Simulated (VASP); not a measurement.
Here is a VASP 6.6.1 calculation.

Contents of POSCAR:

```
YTl
1.0
    3.7019071300      0.0000000000      0.0000000000
    0.0000000000      3.7019071300      0.0000000000
    0.0000000000      0.0000000000      3.7019071300
Y Tl
1 1
Direct
    0.5000000000      0.5000000000      0.5000000000
    0.0000000000      0.0000000000      0.0000000000
```

Contents of INCAR.step1:

```
SYSTEM = YTl
PREC = Accurate ; ENCUT = 520
ISMEAR = -1 ; SIGMA = 0.1
LREAL = .FALSE. ; LASPH = .TRUE.
NELM = 80 ; GGA = PE
ALGO = Normal ; EDIFF = 1E-4
LWAVE = .TRUE. ; LCHARG = .FALSE.
```

The input INCAR.step2:

```
SYSTEM = YTl
PREC = Accurate ; ENCUT = 520
EDIFF = 1E-6 ; ISMEAR = -1
SIGMA = 0.1 ; LREAL = .FALSE.
LASPH = .TRUE. ; NELM = 80
ALGO = Normal ; ISIF = 2
LWAVE = .FALSE. ; LCHARG = .FALSE.
METAGGA = R2SCAN ; LMIXTAU = .TRUE.
IBRION = 2 ; NSW = 50
EDIFFG = -0.01 ; ISTART = 1
```

The input KPOINTS:

```
regular mesh
0
G
  9 9 9
  0 0 0
```

Potentials or basis: VASP PAW PBE potentials, release 64 (Y_sv, Tl_d).

Launch:

```bash
$ cat potpaw_PBE.64/Y_sv/POTCAR potpaw_PBE.64/Tl_d/POTCAR > POTCAR
$ cp INCAR.step1 INCAR
$ mpirun -np 1 vasp_std > vasp.out
$ cp INCAR.step2 INCAR
$ mpirun -np 1 vasp_std > vasp.out
```

(1) Estimate the band gap on the k mesh.

Answers

(1) zero (bands 12 and 13 overlap by 2.22 eV).

Caveat: the relaxation stopped at its first step, so nothing moved; spin-orbit coupling is left out, which moves the levels of the heavy elements.

The r2SCAN relaxation behind this (2 atoms in its input) took 41 s (wall time) on one MPI rank of Intel Xeon 6975P-C (Granite Rapids). The host was shared with other jobs, which can slow a run.
